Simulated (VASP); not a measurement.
# LaBi under strain

How does the pressure of LaBi answer to a change of volume? The bands are shown for each cell. All runs use LDA. Left out of this account: 1 further run (fields: a reference on another mesh). The start is a computed cell from the Materials Project.

Main program and level: VASP 6.6.1; LDA; plane waves and PAW (La, Bi_d).

### Step 1. Starting point

Symmetry: Fm-3m, No. 225, cubic system. The conventional cell has a = 6.663 Å, b = 6.663 Å, c = 6.663 Å, α = 90.00°, β = 90.00°, γ = 90.00°. La has 6 Bi at 3.33 Å nearest. Bi has 6 La at 3.33 Å nearest. Farther neighbours are not listed.

Coordinates:

```
La Bi
1.0
     0.00000    3.33160    3.33160
     3.33160    0.00000    3.33160
     3.33160    3.33160    0.00000
La Bi
1 1
Cartesian
  3.3316 3.3316 3.3316
  0.0000 0.0000 0.0000
```

### Step 2. Bands, cell as listed

Levels along the symmetry lines show where the bands peak and cross; KPOINTS_OPT computes them in the converged potential. LDA, the lowest rung, knows the local density alone.

File INCAR:

```
SYSTEM = LaBi
PREC = Accurate
ENCUT = 400
EDIFF = 1E-06
NELM = 100
ISMEAR = -1
SIGMA = 0.05
LREAL = .FALSE.
ALGO = Normal
GGA = CA
NBANDS = 25
LASPH = .TRUE.
LORBIT = 11
LWAVE = .FALSE.
LCHARG = .FALSE.
KPAR = 2
```

File POSCAR:

```
LaBi
1.0
    0.0000000000      3.3315977332      3.3315977332
    3.3315977332      0.0000000000      3.3315977332
    3.3315977332      3.3315977332      0.0000000000
La Bi
1 1
Direct
    0.5000000000      0.5000000000      0.5000000000
    0.0000000000      0.0000000000      0.0000000000
```

File KPOINTS:

```
Automatic mesh
0
Gamma
10 10 10
0 0 0
```

File KPOINTS_OPT:

```
Line mode
16
Line-mode
Reciprocal
  0.00000000   0.00000000   0.00000000 GAMMA
  0.50000000   0.00000000   0.50000000 X

  0.50000000   0.00000000   0.50000000 X
  0.50000000   0.25000000   0.75000000 W

  0.50000000   0.25000000   0.75000000 W
  0.37500000   0.37500000   0.75000000 K

  0.37500000   0.37500000   0.75000000 K
  0.00000000   0.00000000   0.00000000 GAMMA

  0.00000000   0.00000000   0.00000000 GAMMA
  0.50000000   0.50000000   0.50000000 L

  0.50000000   0.50000000   0.50000000 L
  0.62500000   0.25000000   0.62500000 U

  0.62500000   0.25000000   0.62500000 U
  0.50000000   0.25000000   0.75000000 W

  0.50000000   0.25000000   0.75000000 W
  0.50000000   0.50000000   0.50000000 L

  0.50000000   0.50000000   0.50000000 L
  0.37500000   0.37500000   0.75000000 K

  0.62500000   0.25000000   0.62500000 U
  0.50000000   0.00000000   0.50000000 X
```

The projector-augmented-wave data sets are La and Bi_d (LDA family, release 64).

Command:

```bash
$ mpirun -np 2 vasp_std
```

The log of the run:

```text
[banner, memory and clock lines left out]
running    2 mpi-ranks, on    1 nodes
 distrk:  each k-point on    1 cores,    2 groups
 distr:  one band on    1 cores,    1 groups

 POSCAR found type information on POSCAR LaBi
 POSCAR found :  2 types and       2 ions
 LDA part: xc-table for (Slater(with rela. corr.)+CA(PZ))
 , standard interpolation
 POSCAR, INCAR and KPOINTS ok, starting setup
 FFT: planning ... GRIDC
 FFT: planning ... GRID_SOFT
 FFT: planning ... GRID
 WAVECAR not read
 entering main loop
       N       E                     dE             d eps       ncg     rms          rms(c)
DAV:   1     0.243262642271E+03    0.24326E+03   -0.95292E+03  2430   0.118E+03
DAV:   2     0.181887385611E+02   -0.22507E+03   -0.20827E+03  2489   0.276E+02
DAV:   3    -0.988295234518E+01   -0.28072E+02   -0.27190E+02  2916   0.117E+02
DAV:   4    -0.122640309728E+02   -0.23811E+01   -0.23674E+01  4276   0.292E+01
DAV:   5    -0.123419363421E+02   -0.77905E-01   -0.77810E-01  3255   0.370E+00    0.279E+00
DAV:   6    -0.122641372321E+02    0.77799E-01   -0.12453E-01  4030   0.191E+00    0.156E+00
DAV:   7    -0.122373246242E+02    0.26813E-01   -0.62320E-02  3098   0.179E+00    0.414E-01
DAV:   8    -0.122374578688E+02   -0.13324E-03   -0.44616E-03  3823   0.394E-01    0.169E-01
DAV:   9    -0.122373425569E+02    0.11531E-03   -0.57119E-04  3554   0.145E-01    0.227E-02
DAV:  10    -0.122373488243E+02   -0.62674E-05   -0.51409E-05  4006   0.481E-02    0.956E-03
DAV:  11    -0.122373507381E+02   -0.19138E-05   -0.40691E-06  3320   0.124E-02    0.314E-03
DAV:  12    -0.122373507319E+02    0.62269E-08   -0.28667E-07  1546   0.540E-03
   1 F= -.12237351E+02 E0= -.12236409E+02  d E =-.188287E-02
 Start KPOINTS_OPT (optional k-point list driver)
k-point batch [1-47\160]
       N       E                     dE             ncg
DAV:   1     0.291100415137E+03   -0.27951E+05     2486
DAV:   2    -0.100236502038E+05   -0.10315E+05     2579
DAV:   3    -0.112855688131E+05   -0.12619E+04     2869
DAV:   4    -0.113917431008E+05   -0.10617E+03     4278
DAV:   5    -0.113950798938E+05   -0.33368E+01     3200
DAV:   6    -0.113954582752E+05   -0.37838E+00     4287
DAV:   7    -0.113954647858E+05   -0.65106E-02     3193
DAV:   8    -0.113954652429E+05   -0.45713E-03     4077
DAV:   9    -0.113954652534E+05   -0.10510E-04     3011
DAV:  10    -0.113954652540E+05   -0.55980E-06     2066
[...]
k-point batch [142-160\160]
       N       E                     dE             ncg
DAV:   1     0.183342739572E+05   -0.13256E+05      998
DAV:   2     0.142473564330E+05   -0.40869E+04     1007
DAV:   3     0.137290137606E+05   -0.51834E+03     1205
DAV:   4     0.136875903010E+05   -0.41423E+02     1641
DAV:   5     0.136859726845E+05   -0.16176E+01     1404
DAV:   6     0.136858180054E+05   -0.15468E+00     1585
DAV:   7     0.136858147902E+05   -0.32152E-02     1395
DAV:   8     0.136858145602E+05   -0.23004E-03     1580
DAV:   9     0.136858145516E+05   -0.85546E-05     1387
DAV:  10     0.136858145513E+05   -0.34447E-06      840
```

Run time: 89 s. Hardware: 2 MPI ranks of AMD EPYC 7R43, shared host; peak memory 0.39 GiB.

The logs omit lines about the potential files and the build; timing stands in the text.

From OUTCAR (step 2):

```text
ion  position               nearest neighbor table
   1  0.500  0.500  0.500-   2 3.33   2 3.33   2 3.33   2 3.33   2 3.33   2 3.33
   2  0.000  0.000  0.000-   1 3.33   1 3.33   1 3.33   1 3.33   1 3.33   1 3.33

  LATTYP: Found a face centered cubic cell.
 ALAT       =     6.6631954664

 Subroutine GETGRP returns: Found 48 space group operations
 (whereof 48 operations were pure point group operations)

The static configuration has the point symmetry O_h .

 Found     47 irreducible k-points:

   k-points           NKPTS =     47   k-points in BZ     NKDIM =     47   number of bands    NBANDS=     25

   dimension x,y,z NGX =    32 NGY =   32 NGZ =   32
   dimension x,y,z NGXF=    64 NGYF=   64 NGZF=   64

   ENCUT  =  400.0 eV  29.40 Ry    5.42 a.u.   7.68  7.68  7.68*2*pi/ulx,y,z

   NELECT =      26.0000    total number of electrons

 k-points in reciprocal lattice and weights: Automatic mesh
   0.00000000  0.00000000  0.00000000       0.001
   0.10000000  0.00000000  0.00000000       0.008
   0.20000000  0.00000000  0.00000000       0.008
   0.30000000  0.00000000  0.00000000       0.008
   0.40000000  0.00000000  0.00000000       0.008
   0.50000000  0.00000000  0.00000000       0.004
   0.10000000  0.10000000  0.00000000       0.006
   0.20000000  0.10000000  0.00000000       0.024
   0.30000000  0.10000000  0.00000000       0.024
[...]
-0.30000000  0.40000000  0.20000000       0.024
  -0.30000000  0.50000000  0.20000000       0.012

 average (electrostatic) potential at core
       1 -98.0254       2-103.4294

 E-fermi :   6.3109

 k-point     1 :       0.0000    0.0000    0.0000
  band No.  band energies     occupation
    ...
      6     -15.2595      2.00000
      7     -10.0673      2.00000
      8     -10.0673      2.00000
      9     -10.0673      2.00000
     10      -4.0795      2.00000
     11       6.4900      0.05404
     12       6.4900      0.05404
     13       6.4900      0.05404
     14       7.4999      0.00000
     15       7.4999      0.00000
    ...

 k-point     2 :       0.1000    0.0000    0.0000
  band No.  band energies     occupation
    ...
      9     -10.0646      2.00000
     10      -3.9972      2.00000
     11       5.8760      1.99967
     12       6.1864      1.84669
     13       6.1864      1.84669
     14       7.4745      0.00000
     15       7.5889      0.00000
     16       7.5889      0.00000
     17       7.9379      0.00000
     18       8.1173      0.00000
    ...

 k-point     3 :       0.2000    0.0000    0.0000
  band No.  band energies     occupation
    ...
      9     -10.0573      2.00000
     10      -3.7770      2.00000
     11       4.8502      2.00000
     12       5.6328      2.00000
     13       5.6328      2.00000
     14       7.4624      0.00000
     15       7.7578      0.00000
     16       7.7578      0.00000
     17       8.0442      0.00000
     18       8.0938      0.00000
    ...

  Total       -1.6440938     -1.6440938     -1.6440938      0.0000000      0.0000000     -0.0000000
  in kB      -35.6163571    -35.6163571    -35.6163571      0.0000000      0.0000000     -0.0000000
  external PRESSURE =     -35.6163571 kB  Pullay stress =       0.0000000 kB

  energy-cutoff  :      400.00
  volume of cell :       73.96
      direct lattice vectors                 reciprocal lattice vectors
     0.000000000  3.331597733  3.331597733    -0.150078143  0.150078143  0.150078143
     3.331597733  0.000000000  3.331597733     0.150078143 -0.150078143  0.150078143
     3.331597733  3.331597733  0.000000000     0.150078143  0.150078143 -0.150078143

 POSITION                                       TOTAL-FORCE (eV/Angst)
 -----------------------------------------------------------------------------------
      3.33160      3.33160      3.33160         0.000000      0.000000     -0.000000
      0.00000      0.00000      0.00000         0.000000     -0.000000      0.000000
 -----------------------------------------------------------------------------------
    total drift:                                0.000000     -0.000000     -0.000000

  FREE ENERGIE OF THE ION-ELECTRON SYSTEM (eV)
  ---------------------------------------------------
  free  energy   TOTEN  =       -12.2373507319 eV

  energy  without entropy=      -12.2354678647  energy(sigma->0) =      -12.23640930

 total charge
# of ion       s       p       d       f       tot
--------------------------------------------------
    1        2.028   5.632   0.665   0.135   8.460
    2        1.441   1.710   9.876   0.000  13.026
--------------------------------------------------
tot          3.468   7.342  10.541   0.135  21.487

[... 3 further parts left out ...]
```

Spin-orbit coupling is off here; with elements this heavy it splits and shifts levels by tenths of an eV or more. At this level the cell is under a tension of 3.6 GPa, so at these settings it is away from equilibrium.

This step gave:

* SCF cycles: 12
* electrons: 26
* bands: 25
* irreducible k-points: 47
* symmetry operations: 48
* free energy (TOTEN): -12.24 eV
* energy at zero smearing: -12.24 eV
* Fermi energy: 6.311 eV
* pressure: -3.562 GPa
* metallic: yes

The electronic bands at the labelled points (eV, zero at the Fermi level; # counts the bands kept):

| point | #1 | #2 | #3 | #4 | #5 | #6 | #7 |
| --- | --- | --- | --- | --- | --- | --- | --- |
| Γ | 0.18 | 0.18 | 0.18 | 1.19 | 1.19 | 1.19 | 1.52 |
| 0.47 of the way | -2.04 | -0.33 | -0.33 | 0.39 | 1.64 | 1.64 | 1.70 |
| X | -1.60 | -0.33 | -0.33 | -0.19 | 1.66 | 1.68 | 1.72 |
| 0.47 of the way | -1.58 | -1.06 | -0.98 | 0.65 | 1.63 | 1.68 | 1.71 |
| W | -1.74 | -1.43 | -1.43 | 1.42 | 1.42 | 1.70 | 1.70 |
| 0.47 of the way | -1.80 | -1.52 | -1.20 | 1.16 | 1.56 | 1.68 | 1.71 |
| K | -1.85 | -1.55 | -0.99 | 0.91 | 1.63 | 1.65 | 1.72 |
| 0.47 of the way | -2.38 | -1.32 | -0.98 | 1.37 | 1.48 | 1.64 | 1.73 |
| Γ | 0.18 | 0.18 | 0.18 | 1.19 | 1.19 | 1.19 | 1.52 |
| 0.47 of the way | -1.79 | -0.85 | -0.85 | 1.17 | 1.50 | 1.50 | 1.75 |
| L | -3.20 | -1.58 | -1.58 | 1.48 | 1.63 | 1.63 | 1.78 |
| 0.53 of the way | -2.71 | -1.51 | -1.38 | 1.39 | 1.59 | 1.62 | 1.74 |
| U | -1.85 | -1.55 | -0.99 | 0.91 | 1.63 | 1.65 | 1.72 |
| 0.53 of the way | -1.80 | -1.52 | -1.20 | 1.16 | 1.56 | 1.68 | 1.71 |
| W | -1.74 | -1.43 | -1.43 | 1.42 | 1.42 | 1.70 | 1.70 |
| 0.53 of the way | -2.70 | -1.50 | -1.40 | 1.44 | 1.53 | 1.64 | 1.73 |
| L | -3.20 | -1.58 | -1.58 | 1.48 | 1.63 | 1.63 | 1.78 |
| 0.47 of the way | -2.82 | -1.52 | -1.42 | 1.42 | 1.59 | 1.62 | 1.75 |
| K | -1.85 | -1.55 | -0.99 | 0.91 | 1.63 | 1.65 | 1.72 |
| jump to U | -1.85 | -1.55 | -0.99 | 0.91 | 1.63 | 1.65 | 1.72 |
| 0.47 of the way | -1.59 | -1.09 | -0.58 | 0.36 | 1.65 | 1.67 | 1.72 |
| X | -1.60 | -0.33 | -0.33 | -0.19 | 1.66 | 1.68 | 1.72 |

Of the projections kept (La, Bi), the largest for each band there; the rest of the weight can lie on other orbitals:

```csv
point,#1,#2,#3,#4,#5,#6,#7
Γ,Bi 0.53,Bi 0.53,Bi 0.53,La 0.94,La 0.94,La 0.94,La 1.00
X,Bi 0.78,Bi 0.70,Bi 0.70,La 0.91,La 1.00,La 0.99,La 1.00
W,Bi 0.66,Bi 0.68,Bi 0.68,La 0.96,La 0.96,La 1.00,La 1.00
K,Bi 0.67,Bi 0.73,Bi 0.65,La 0.88,La 1.00,La 0.99,La 1.00
Γ,Bi 0.53,Bi 0.53,Bi 0.53,La 0.94,La 0.94,La 0.94,La 1.00
L,Bi 0.69,Bi 0.59,Bi 0.59,La 0.99,La 1.00,La 1.00,La 1.00
```

There is no gap at this level.

### Step 3. Bands, volume times 1.04

The cell is expanded evenly, with fractional positions held.

INCAR is that of step 2.

File POSCAR:

```
LaBi
1.0
    0.0000000000      3.3754395731      3.3754395731
    3.3754395731      0.0000000000      3.3754395731
    3.3754395731      3.3754395731      0.0000000000
La Bi
1 1
Direct
    0.5000000000      0.5000000000      0.5000000000
    0.0000000000      0.0000000000      0.0000000000
```

KPOINTS is that of step 2.

KPOINTS_OPT is that of step 2.

Command:

```bash
$ mpirun -np 2 vasp_std
```

The log of the run:

```text
[... set-up lines as in an earlier step ...]
 entering main loop
       N       E                     dE             d eps       ncg     rms          rms(c)
DAV:   1     0.241983347135E+03    0.24198E+03   -0.95973E+03  2454   0.116E+03
DAV:   2     0.183661695362E+02   -0.22362E+03   -0.20688E+03  2506   0.272E+02
DAV:   3    -0.981863108028E+01   -0.28185E+02   -0.27406E+02  2908   0.117E+02
DAV:   4    -0.121989073701E+02   -0.23803E+01   -0.23682E+01  4257   0.287E+01
DAV:   5    -0.122671806046E+02   -0.68273E-01   -0.68195E-01  3253   0.358E+00    0.272E+00
DAV:   6    -0.121842165169E+02    0.82964E-01   -0.14451E-01  4019   0.192E+00    0.150E+00
DAV:   7    -0.121586484683E+02    0.25568E-01   -0.62065E-02  3289   0.175E+00    0.451E-01
DAV:   8    -0.121588372383E+02   -0.18877E-03   -0.51828E-03  4147   0.438E-01    0.184E-01
DAV:   9    -0.121587200599E+02    0.11718E-03   -0.55082E-04  3352   0.142E-01    0.249E-02
DAV:  10    -0.121587277389E+02   -0.76791E-05   -0.64597E-05  4166   0.545E-02    0.992E-03
DAV:  11    -0.121587300268E+02   -0.22879E-05   -0.46124E-06  3352   0.126E-02    0.274E-03
DAV:  12    -0.121587300320E+02   -0.51205E-08   -0.31994E-07  1539   0.538E-03
   1 F= -.12158730E+02 E0= -.12157799E+02  d E =-.186219E-02
 Start KPOINTS_OPT (optional k-point list driver)
k-point batch [1-47\160]
       N       E                     dE             ncg
DAV:   1    -0.155270081046E+03   -0.27696E+05     2494
DAV:   2    -0.104614055580E+05   -0.10306E+05     2547
DAV:   3    -0.117427597260E+05   -0.12814E+04     2945
DAV:   4    -0.118483917129E+05   -0.10563E+03     4177
DAV:   5    -0.118523615809E+05   -0.39699E+01     3343
DAV:   6    -0.118527305540E+05   -0.36897E+00     4122
DAV:   7    -0.118527371488E+05   -0.65948E-02     3381
DAV:   8    -0.118527375288E+05   -0.38000E-03     3948
DAV:   9    -0.118527375403E+05   -0.11542E-04     3152
DAV:  10    -0.118527375408E+05   -0.45882E-06     1973
[...]
k-point batch [142-160\160]
       N       E                     dE             ncg
DAV:   1     0.180931290395E+05   -0.13454E+05      998
DAV:   2     0.140117291373E+05   -0.40814E+04      991
DAV:   3     0.134578443892E+05   -0.55388E+03     1197
DAV:   4     0.134164978514E+05   -0.41347E+02     1600
DAV:   5     0.134145765826E+05   -0.19213E+01     1436
DAV:   6     0.134144111539E+05   -0.16543E+00     1577
DAV:   7     0.134144079332E+05   -0.32207E-02     1443
DAV:   8     0.134144077353E+05   -0.19788E-03     1619
DAV:   9     0.134144077287E+05   -0.65820E-05     1347
DAV:  10     0.134144077285E+05   -0.25185E-06      850
```

It took 92 s on 2 MPI ranks; peak memory 0.41 GiB; 3 min of CPU time.

OUTCAR, selected parts (step 3):

```text
  LATTYP: Found a face centered cubic cell.
 ALAT       =     6.7508791462

The static configuration has the point symmetry O_h .

 Found     47 irreducible k-points:

   ENCUT  =  400.0 eV  29.40 Ry    5.42 a.u.   7.78  7.78  7.78*2*pi/ulx,y,z

   NELECT =      26.0000    total number of electrons

 E-fermi :   5.9558

 k-point     1 :       0.0000    0.0000    0.0000
  band No.  band energies     occupation
    ...
      6     -15.5971      2.00000
      7     -10.5349      2.00000
      8     -10.5349      2.00000
      9     -10.5349      2.00000
     10      -4.3451      2.00000
     11       6.1043      0.09748
     12       6.1043      0.09748
     13       6.1043      0.09748
     14       7.1302      0.00000
     15       7.1302      0.00000
    ...

 k-point     2 :       0.1000    0.0000    0.0000
  band No.  band energies     occupation
    ...
      9     -10.5328      2.00000
     10      -4.2720      2.00000
     11       5.5074      1.99975
     12       5.8207      1.87418
     13       5.8207      1.87417
     14       7.0857      0.00000
     15       7.2065      0.00000
     16       7.2065      0.00000
     17       7.4750      0.00000
     18       7.6366      0.00000
    ...

  Total       -2.4078021     -2.4078021     -2.4078021      0.0000000     -0.0000000     -0.0000000
  in kB      -50.1545531    -50.1545531    -50.1545531      0.0000000     -0.0000000     -0.0000000
  external PRESSURE =     -50.1545531 kB  Pullay stress =       0.0000000 kB

  energy-cutoff  :      400.00
  volume of cell :       76.92
      direct lattice vectors                 reciprocal lattice vectors
     0.000000000  3.375439573  3.375439573    -0.148128855  0.148128855  0.148128855
     3.375439573  0.000000000  3.375439573     0.148128855 -0.148128855  0.148128855
     3.375439573  3.375439573  0.000000000     0.148128855  0.148128855 -0.148128855

 POSITION                                       TOTAL-FORCE (eV/Angst)
 -----------------------------------------------------------------------------------
      3.37544      3.37544      3.37544         0.000000     -0.000000     -0.000000
      0.00000      0.00000      0.00000        -0.000000      0.000000      0.000000
 -----------------------------------------------------------------------------------
    total drift:                                0.000000     -0.000000     -0.000000

  FREE ENERGIE OF THE ION-ELECTRON SYSTEM (eV)
  ---------------------------------------------------
  free  energy   TOTEN  =       -12.1587300320 eV

  energy  without entropy=      -12.1568678404  energy(sigma->0) =      -12.15779894

 total charge
# of ion       s       p       d       f       tot
--------------------------------------------------
    1        2.026   5.631   0.638   0.135   8.431
    2        1.441   1.686   9.875   0.000  13.002
--------------------------------------------------
tot          3.467   7.317  10.513   0.135  21.433

[... 4 parts as in an earlier step ...]

[... 6 further parts left out ...]
```

This step gave:

- free energy (TOTEN): -12.16 eV
- energy at zero smearing: -12.16 eV
- Fermi energy: 5.956 eV
- pressure: -5.015 GPa

The electronic bands at the labelled points (eV, zero at the Fermi level; # counts the bands kept):

```csv
point,#1,#2,#3,#4,#5,#6,#7
Γ,0.15,0.15,0.15,1.17,1.17,1.17,1.42
0.47 of the way,-1.99,-0.34,-0.34,0.41,1.53,1.53,1.58
X,-1.60,-0.36,-0.36,-0.14,1.53,1.56,1.59
0.53 of the way,-1.57,-1.19,-1.03,0.75,1.51,1.56,1.59
W,-1.69,-1.42,-1.42,1.33,1.33,1.57,1.57
0.53 of the way,-1.77,-1.52,-1.14,1.07,1.46,1.55,1.58
K,-1.81,-1.54,-0.98,0.89,1.52,1.53,1.59
0.47 of the way,-2.32,-1.27,-0.95,1.29,1.41,1.52,1.61
Γ,0.15,0.15,0.15,1.17,1.17,1.17,1.42
0.47 of the way,-1.75,-0.83,-0.83,1.12,1.42,1.42,1.63
L,-3.10,-1.52,-1.52,1.38,1.51,1.51,1.64
0.53 of the way,-2.64,-1.48,-1.33,1.31,1.48,1.51,1.61
U,-1.81,-1.54,-0.98,0.89,1.52,1.53,1.59
0.53 of the way,-1.76,-1.51,-1.18,1.11,1.45,1.56,1.58
W,-1.69,-1.42,-1.42,1.33,1.33,1.57,1.57
0.53 of the way,-2.63,-1.46,-1.35,1.36,1.43,1.52,1.60
L,-3.10,-1.52,-1.52,1.38,1.51,1.51,1.64
0.47 of the way,-2.74,-1.48,-1.37,1.34,1.48,1.51,1.62
K,-1.81,-1.54,-0.98,0.89,1.52,1.53,1.59
jump to U,-1.81,-1.54,-0.98,0.89,1.52,1.53,1.59
0.47 of the way,-1.59,-1.07,-0.59,0.37,1.53,1.55,1.59
X,-1.60,-0.36,-0.36,-0.14,1.53,1.56,1.59
```

Of the projections kept (La, Bi), the largest for each band there; the rest of the weight can lie on other orbitals:

| point | #1 | #2 | #3 | #4 | #5 | #6 | #7 |
| --- | --- | --- | --- | --- | --- | --- | --- |
| Γ | Bi 0.53 | Bi 0.53 | Bi 0.53 | La 0.94 | La 0.94 | La 0.94 | La 1.00 |
| X | Bi 0.79 | Bi 0.70 | Bi 0.70 | La 0.92 | La 1.00 | La 1.00 | La 1.00 |
| W | Bi 0.67 | Bi 0.70 | Bi 0.70 | La 0.97 | La 0.97 | La 1.00 | La 1.00 |
| K | Bi 0.67 | Bi 0.74 | Bi 0.65 | La 0.90 | La 1.00 | La 0.99 | La 1.00 |
| Γ | Bi 0.53 | Bi 0.53 | Bi 0.53 | La 0.94 | La 0.94 | La 0.94 | La 1.00 |
| L | Bi 0.69 | Bi 0.59 | Bi 0.59 | La 0.99 | La 1.00 | La 1.00 | La 1.00 |

 The pressure is -5.02 GPa.

For the pressure, step 2 gave -3.56 GPa; this run, with cell volume +4.0 %, gives -5.02 GPa.

(Part 1 of 4 ends here.)

[Lines on the potential files, build, host, timing and source positions are cut from VASP's logs without a mark.]

[Logs are printed without paths, hosts, clocks, repeated set-up lines and the standing remarks that a program may print on its own settings, such as how far it seeks lower states.]

[Hosts, paths, dates, database ids (printed as entryN), source tags and the programs' standing remarks are cut or masked in the printed files.]

[A measured line is paired with the nearest computed mode of its activity, which favours agreement.]

[In band tables of VASP the shares of atoms and orbitals are scaled to a sum of 1 inside the atoms' spheres.]
